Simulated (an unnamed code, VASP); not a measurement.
**Cross-check of H2CO (liquid dimethyl carbonate at 320 K) between VASP and the unnamed code**

One calculation is typed for both programs; each brings its own data sets. How far apart do they land? The cell is taken from a series of runs on this material, whose earlier steps may have relaxed, scaled, displaced or heated it; both programs get it as it stands.

Program: the unnamed code. Level of theory: plane waves, with VASP 6.6.1 beside it; PBE. Results are calculated unless marked as measured.

**1. Set-up**

The cell holds 84 atoms: 21 C, 21 O and 42 H. Cell: a = 9.928 Å, b = 9.928 Å, c = 9.928 Å, α = 90.0°, β = 90.0°, γ = 90.0°. As first built, before any earlier steps moved the atoms or strained the cell (in the runner's words): 7 dimethyl carbonate placed at random, at 1.07 g/cm^3; overlaps pushed apart, then 10 ps at 470 K with MMFF94 bonds, angles, torsions, charges and radii (Halgren, J. Comput. Chem. 17, 490 (1996)) in harmonic and 12-6 forms. Snapshot after 20 ps at 320 K and fixed volume.

**2. The unnamed code: single point, PBE**

The unnamed code runs on its default PAW (the set named soft_2) files.

With cell and atoms fixed, the geometry can't cause a difference; cores, projectors, grids and the points listed under the comparison can.

input.yaml reads:

```yaml
crystal:
  lattice:
    - [9.92798, 0.0, 0.0]
    - [0.0, 9.92798, 0.0]
    - [0.0, 0.0, 9.92798]
  atoms:
    - { symbol: C, position: [0.0986, 0.34757, 0.1624] }
    - { symbol: O, position: [0.07235, 0.34607, 0.2971] }
    - { symbol: C, position: [0.96497, 0.42804, 0.335] }
    - { symbol: O, position: [0.89441, 0.48519, 0.25489] }
    - { symbol: O, position: [0.96424, 0.44346, 0.47023] }
    - { symbol: C, position: [0.87486, 0.55332, 0.51202] }
    - { symbol: H, position: [0.08696, 0.44839, 0.11569] }
    - { symbol: H, position: [0.19093, 0.29823, 0.12971] }
    - { symbol: H, position: [0.01884, 0.29047, 0.11005] }
    - { symbol: H, position: [0.77926, 0.53358, 0.4658] }
    - { symbol: H, position: [0.91544, 0.6495, 0.48444] }
    - { symbol: H, position: [0.86451, 0.55463, 0.61648] }
    - { symbol: C, position: [0.01521, 0.8284, 0.72049] }
    - { symbol: O, position: [0.13393, 0.73934, 0.71522] }
    - { symbol: C, position: [0.15266, 0.67373, 0.83407] }
    - { symbol: O, position: [0.08425, 0.69216, 0.93504] }
    - { symbol: O, position: [0.27218, 0.60084, 0.83317] }
    - { symbol: C, position: [0.31076, 0.53973, 0.95551] }
    - { symbol: H, position: [0.92124, 0.77337, 0.73318] }
    - { symbol: H, position: [0.0275, 0.89846, 0.80331] }
    - { symbol: H, position: [0.00328, 0.87782, 0.61395] }
    - { symbol: H, position: [0.24858, 0.5613, 0.04637] }
    - { symbol: H, position: [0.41573, 0.55228, 0.96757] }
    - { symbol: H, position: [0.28235, 0.42749, 0.9501] }
    - { symbol: C, position: [0.73039, 0.0323, 0.38582] }
    - { symbol: O, position: [0.64701, 0.01878, 0.50174] }
    - { symbol: C, position: [0.655, 0.90025, 0.5629] }
    - { symbol: O, position: [0.7313, 0.81177, 0.52917] }
    - { symbol: O, position: [0.56144, 0.88834, 0.66548] }
    - { symbol: C, position: [0.53336, 0.7597, 0.71265] }
    - { symbol: H, position: [0.84115, 0.01754, 0.41025] }
    - { symbol: H, position: [0.7132, 0.95336, 0.30703] }
    - { symbol: H, position: [0.72519, 0.13708, 0.33102] }
    - { symbol: H, position: [0.44207, 0.7291, 0.67103] }
    - { symbol: H, position: [0.5189, 0.75701, 0.81657] }
    - { symbol: H, position: [0.61862, 0.69556, 0.68705] }
    - { symbol: C, position: [0.33517, 0.58573, 0.44695] }
    - { symbol: O, position: [0.43434, 0.68232, 0.40463] }
    - { symbol: C, position: [0.48303, 0.64892, 0.28389] }
    - { symbol: O, position: [0.45168, 0.54704, 0.21865] }
    - { symbol: O, position: [0.57737, 0.74261, 0.24856] }
    - { symbol: C, position: [0.67567, 0.6995, 0.15225] }
    - { symbol: H, position: [0.26112, 0.56288, 0.36798] }
    - { symbol: H, position: [0.38653, 0.49295, 0.4825] }
    - { symbol: H, position: [0.28847, 0.62631, 0.53972] }
    - { symbol: H, position: [0.66613, 0.76772, 0.06461] }
    - { symbol: H, position: [0.65604, 0.59433, 0.12891] }
    - { symbol: H, position: [0.77062, 0.71068, 0.2009] }
    - { symbol: C, position: [0.36018, 0.01991, 0.92603] }
    - { symbol: O, position: [0.32821, 0.92958, 0.02547] }
    - { symbol: C, position: [0.21418, 0.95831, 0.09708] }
    - { symbol: O, position: [0.13562, 0.04777, 0.0771] }
    - { symbol: O, position: [0.21379, 0.8572, 0.19402] }
    - { symbol: C, position: [0.08535, 0.86405, 0.25931] }
    - { symbol: H, position: [0.27718, 0.07629, 0.89389] }
    - { symbol: H, position: [0.42378, 0.08565, 0.97746] }
    - { symbol: H, position: [0.4213, 0.98373, 0.84161] }
    - { symbol: H, position: [0.07781, 0.76951, 0.32482] }
    - { symbol: H, position: [0.00613, 0.84926, 0.18268] }
    - { symbol: H, position: [0.07165, 0.95088, 0.32742] }
    - { symbol: C, position: [0.60089, 0.31322, 0.66236] }
    - { symbol: O, position: [0.58041, 0.37898, 0.78605] }
    - { symbol: C, position: [0.64838, 0.3196, 0.88508] }
    - { symbol: O, position: [0.74673, 0.2416, 0.86766] }
    - { symbol: O, position: [0.5993, 0.36024, 0.01097] }
    - { symbol: C, position: [0.69719, 0.32626, 0.11487] }
    - { symbol: H, position: [0.5435, 0.36225, 0.58783] }
    - { symbol: H, position: [0.70523, 0.32533, 0.63846] }
    - { symbol: H, position: [0.57675, 0.20923, 0.6624] }
    - { symbol: H, position: [0.79578, 0.37844, 0.08576] }
    - { symbol: H, position: [0.7041, 0.21242, 0.10872] }
    - { symbol: H, position: [0.66125, 0.35947, 0.21886] }
    - { symbol: C, position: [0.32091, 0.09899, 0.4594] }
    - { symbol: O, position: [0.27841, 0.20313, 0.55248] }
    - { symbol: C, position: [0.15613, 0.17825, 0.60173] }
    - { symbol: O, position: [0.07785, 0.09192, 0.56766] }
    - { symbol: O, position: [0.14355, 0.26615, 0.7055] }
    - { symbol: C, position: [0.00883, 0.26935, 0.7426] }
    - { symbol: H, position: [0.25576, 0.10528, 0.37048] }
    - { symbol: H, position: [0.41908, 0.1355, 0.44035] }
    - { symbol: H, position: [0.30797, 0.99872, 0.49693] }
    - { symbol: H, position: [0.99507, 0.33528, 0.82811] }
    - { symbol: H, position: [0.9766, 0.17512, 0.77824] }
    - { symbol: H, position: [0.94396, 0.29461, 0.65423] }
kpoints:
  mp_grid: { grid: [1, 1, 1] }
hamiltonian:
  xc: pbe
scf:
  occupations: { method: fermi_dirac, width: 0.05 }
output:
  forces: true
  eigenvalues: true
  populations: true
  stress: true
```

Started as:

```bash
$ dft run input.yaml --threads 4 --pin off --max-ram 8192MiB --backend cpu --events-out ev --progress --plain --runs-dir out
```

Numbers of over 12 decimals in the logs are rounded to 6 here.

Output:

```text
Engine: dft, aarch64-unknown-linux-gnu
Pseudopotentials: kind: paw
Pseudopotential: C, paw, valence charge 4, recommended cutoff 420 eV (normal), C.paw
Pseudopotential: O, paw, valence charge 6, recommended cutoff 420 eV (normal), O.paw
Pseudopotential: H, paw, valence charge 1, recommended cutoff 420 eV (normal), H.paw
Functional definition: PBE
  parameter kappa = 0.804
  parameter beta = 0.066725
  exchange = pbe_x(kappa = kappa, mu = beta*pi^2/3)
  correlation = pbe_c(beta = beta)
Crystal: 84 atoms, lattice volume = 978.549 Å³
Basis set: ecut = 420 eV, 19213 PW (Γ), exchange–correlation on 144×144×144 points (8 copies of the dense FFT grid, shifted against one another)
Bands: 210, of which v1, the nominal top of the filled ones, is band 126 counted from 1 (125 counted from 0)
Symmetry: 1 space group operations
Space group: P1 (ITA 1), of the structure as read, at distance tolerance 9.9e-5 Å
k-points: 1
Non-local potential: C, projectors of the file, l = 0: 2, l = 1: 2, l = 2: 1
Non-local potential: O, projectors of the file, l = 0: 2, l = 1: 2, l = 2: 1
Non-local potential: H, projectors of the file, l = 0: 2, l = 1: 1
PAW form: soft (Blöchl's): semilocal exchange-correlation on the pseudo side does not see the compensation charge
PAW one-centre angular grid: C, 110 points (default); XC on 64 Gauss nodes
PAW one-centre angular grid: O, 110 points (default); XC on 64 Gauss nodes
PAW one-centre angular grid: H, 110 points (default); XC on 64 Gauss nodes
Initial density: superposition of atomic densities (neutral atoms: chi_scale 0, normalization atom), corrected by the library's trained network
Initial wavefunctions: pseudopotential atomic-orbital guess
Functional: x = pbe(κ = 0.804, μ = 0.219515), c = pbe(β = 0.066725)
SCF iter   1: F=—  HF=-17843.298200 eV  |F-HF|=—  |Δ(HF+E_count)|=         —  Δρ=4.65e-3  dr2=2.14e-1  ethr=1.77e-3  ⟨swp⟩=6.0  Hψ=950  notcnv=0  defer=16
preconditioner: auto → Resta (q_TF=auto, 2.176 Å⁻¹)  ε∞=2.3  [insulator: Δε(μ)=5.532 eV  Ē_g=16.769 eV  σ=0.050 eV  W_gap=1.00  n_scr=170 (ndim 8)  ℏωp=18.8 eV  f_vac=0.303  D(μ)=0.00/eV (n_scr^D=0)  ε∞_Penn≈2.3]
SCF iter   2: F=—  HF=-17843.266450 eV  |F-HF|=—  |Δ(HF+E_count)|=   3.17e-2  Δρ=2.31e-3  dr2=4.71e-2  ethr=8.49e-5  ⟨swp⟩=2.0  Hψ=315  notcnv=0  defer=75
SCF iter   3: F=—  HF=-17843.270449 eV  |F-HF|=—  |Δ(HF+E_count)|=   4.00e-3  Δρ=1.43e-3  dr2=2.10e-2  ethr=1.87e-5  ⟨swp⟩=2.0  Hψ=270  notcnv=0  defer=75
SCF iter   4: F=—  HF=-17843.267728 eV  |F-HF|=—  |Δ(HF+E_count)|=   2.72e-3  Δρ=3.73e-4  dr2=1.71e-3  ethr=8.32e-6  ⟨swp⟩=2.0  Hψ=255  notcnv=0  defer=75
SCF iter   5: F=—  HF=-17843.267555 eV  |F-HF|=—  |Δ(HF+E_count)|=   1.73e-4  Δρ=1.61e-4  dr2=2.98e-4  ethr=6.78e-7  ⟨swp⟩=2.0  Hψ=242  notcnv=0  defer=75
SCF iter   6: F=—  HF=-17843.267516 eV  |F-HF|=—  |Δ(HF+E_count)|=   3.83e-5  Δρ=8.20e-5  dr2=5.99e-5  ethr=1.18e-7  ⟨swp⟩=2.0  Hψ=259  notcnv=0  defer=75
SCF iter   7: F=—  HF=-17843.268454 eV  |F-HF|=—  |Δ(HF+E_count)|=   9.38e-4  Δρ=2.92e-5  dr2=7.50e-6  ethr=2.38e-8  ⟨swp⟩=2.0  Hψ=320  notcnv=0  defer=75
SCF iter   8: F=—  HF=-17843.268452 eV  |F-HF|=—  |Δ(HF+E_count)|=   1.52e-6  Δρ=1.33e-5  dr2=1.58e-6  ethr=2.98e-9  ⟨swp⟩=2.0  Hψ=261  notcnv=0  defer=75
SCF iter   9: F=—  HF=-17843.268452 eV  |F-HF|=—  |Δ(HF+E_count)|=   4.33e-7  Δρ=3.42e-6  dr2=1.20e-7  ethr=6.27e-10  ⟨swp⟩=2.0  Hψ=245  notcnv=0  defer=75
SCF iter  10: F=-17843.268452 eV  HF=-17843.268452 eV  |F-HF|=2.13e-8  |Δ(HF+E_count)|=   4.55e-8  Δρ=1.73e-6  dr2=2.80e-8  ethr=3.97e-11  ⟨swp⟩=15.0  Hψ=1291  notcnv=0
SCF 1 converged in 10 iterations: F = -17843.268452 eV  dr2 = 2.80e-8
  greatest PAW one-centre occupation: 0.880 electrons in one spin orbital (limit 2), on the O atom at site 3 (counted from 0), in its partial waves of l = 0
SCF converged after 10 iterations
Free energy (F): -17843.268452 eV
Harris-Foulkes:  -17843.268452 eV  (|F-HF|=2.13e-8)
Internal energy: -17843.268452 eV  (E = F + TS)
E sigma→0 (E₀):  -17843.268452 eV
Fermi energy:    0.836341 eV
--- Per-component energies (eV) ---
  E_band       = -2317.407587
  E_kinetic    = 6165.873351
  E_local      = -22334.397032  (includes V_loc(G=0)·N_el)
  E_nonlocal   = 1653.242518
  E_hartree    = 8405.206888
  E_xc         = -2915.063562
  E_vxc        = -3684.133606  (∫ρ·V_xc dr)
  E_paw        = -5434.323787  (= ΣΔE_a)
  E_vpaw       = -928.397386  (= ΣTr[D̂ρ^β])
  E_aug_tail   = -0.006237  (compensation charges beyond the density's cutoff)
  E_ewald      = -3383.800590
  E_smearing   = -0.000000  (= −TS)
  E_closure    = 0.000000  (closes the sum)
  Σ components = -17843.268452   (vs F -17843.268452, Δ=0.00e0)
--- Forces (eV/Å), atoms counted from 1 ---
  atom   1  C     -1.35026793     0.04321796    -3.43217018
  atom   2  O     -0.71971721     0.66761961     3.24556322
  atom   3  C      1.94004009    -0.31624270     0.06711062
  atom   4  O     -0.54470076     0.41492276    -0.16336877
  atom   5  O      0.10438292     0.04855681    -0.17046486
  atom   6  C      0.32063592    -0.84776140    -1.49163903
  atom   7  H      0.43644289    -0.06877937     0.42433783
  atom   8  H      0.41261905     0.07477883     0.77596056
  atom   9  H      0.05002439    -0.20142225    -0.11041101
  atom  10  H     -0.73962013     0.31812265    -0.29130470
  atom  11  H      0.25539137     0.54550211    -0.58188403
  atom  12  H      0.07679209    -0.53322593     1.98233860
  atom  13  C     -0.05837160     0.25271611    -2.26119024
  atom  14  O     -0.37355212    -0.50885205     0.32383038
  atom  15  C      0.99683977     0.59003500     1.28508808
  atom  16  O      0.03174472    -0.53175713    -0.73988838
  atom  17  O     -1.74985255     1.36461382    -1.17351841
  atom  18  C     -2.26400685    -2.71208030     0.86259214
  atom  19  H     -0.01526474    -0.47619874     0.33672894
  atom  20  H      0.03601412     0.43302386     0.00636092
  atom  21  H      0.73549030    -0.66547945     2.04169602
  atom  22  H      0.58440511     1.07945028    -0.63862618
  atom  23  H      1.09121848     0.14146635     0.31136974
  atom  24  H      0.89790330     0.97894069    -0.43387304
[...]
atom  77  O      0.36384478    -0.22166250    -0.82471553
  atom  78  C     -1.73281526     1.00015144     0.06328282
  atom  79  H      0.17787552     0.11830697    -0.26055948
  atom  80  H      1.37605352    -0.47463572    -0.61499925
  atom  81  H      0.38598928    -0.67466232     0.68550670
  atom  82  H      0.08821311     0.71992811     0.07038884
  atom  83  H     -0.50900695    -1.63238695     0.46142970
  atom  84  H      0.29732307     0.15331081     0.69609388
  max |Σ_I F_I| component: 1.48e-4 eV/Å
--- Stress (GPa, compression-positive) ---
        1.725259       0.323511       0.004434
        0.323511       0.812552      -0.072581
        0.004433      -0.072581       1.071561
  P = ⅓ Tr σ = 1.2031 GPa (12.031 kbar)
--- Band table (eV) ---
  k-point 0: bands = [... 122 lower, -2.0907, -2.0709, -1.9823, -1.8930, 3.5564, 3.7716, 3.7953, 3.9675, ... 80 higher]
--- Löwdin populations: 84 sites ---
  site symbol       q [e]
     0      C      4.2255
     1      O      6.2686
     2      C      3.3047
     3      O      6.4126
     4      O      6.2724
     5      C      4.2428
     6      H      0.8223
     7      H      0.7805
     8      H      0.8128
     9      H      0.7901
    10      H      0.7864
    11      H      0.7700
    12      C      4.2131
    13      O      6.2809
    14      C      3.3073
    15      O      6.4355
    16      O      6.2768
    17      C      4.2140
    18      H      0.8031
    19      H      0.7882
    20      H      0.7953
    21      H      0.8065
    22      H      0.7711
    23      H      0.8271
[...]
76      O      6.2634
    77      C      4.2362
    78      H      0.8051
    79      H      0.7697
    80      H      0.7858
    81      H      0.7870
    82      H      0.7850
    83      H      0.8287
  spilling = 0.013967 (of n_electrons = 252.000000)
```

Elapsed: 8.8 s, on 4 threads of Arm Neoverse V1, shared host; peak memory 0.97 GiB.

The run ends at a pressure of 1.20 GPa, with forces up to 3.7 eV/Å.

(Continued in part 2 of 2.)

[Lines on the potential files, build, host, timing and source positions are cut from VASP's logs without a mark.]

[Logs are printed without paths, hosts, clocks, repeated set-up lines and the standing remarks that a program may print on its own settings, such as how far it seeks lower states.]

[Hosts, paths, dates, database ids (printed as entryN), source tags and the programs' standing remarks are cut or masked in the printed files.]

[VASP runs that did not converge can be left out without a line of their own.]

[The MMFF94 radii named for the starting cell were scaled by 0.96; in molecules described by MMFF94, hydrogen bound to N, O or S took a small fixed 12-6 site in their place.]
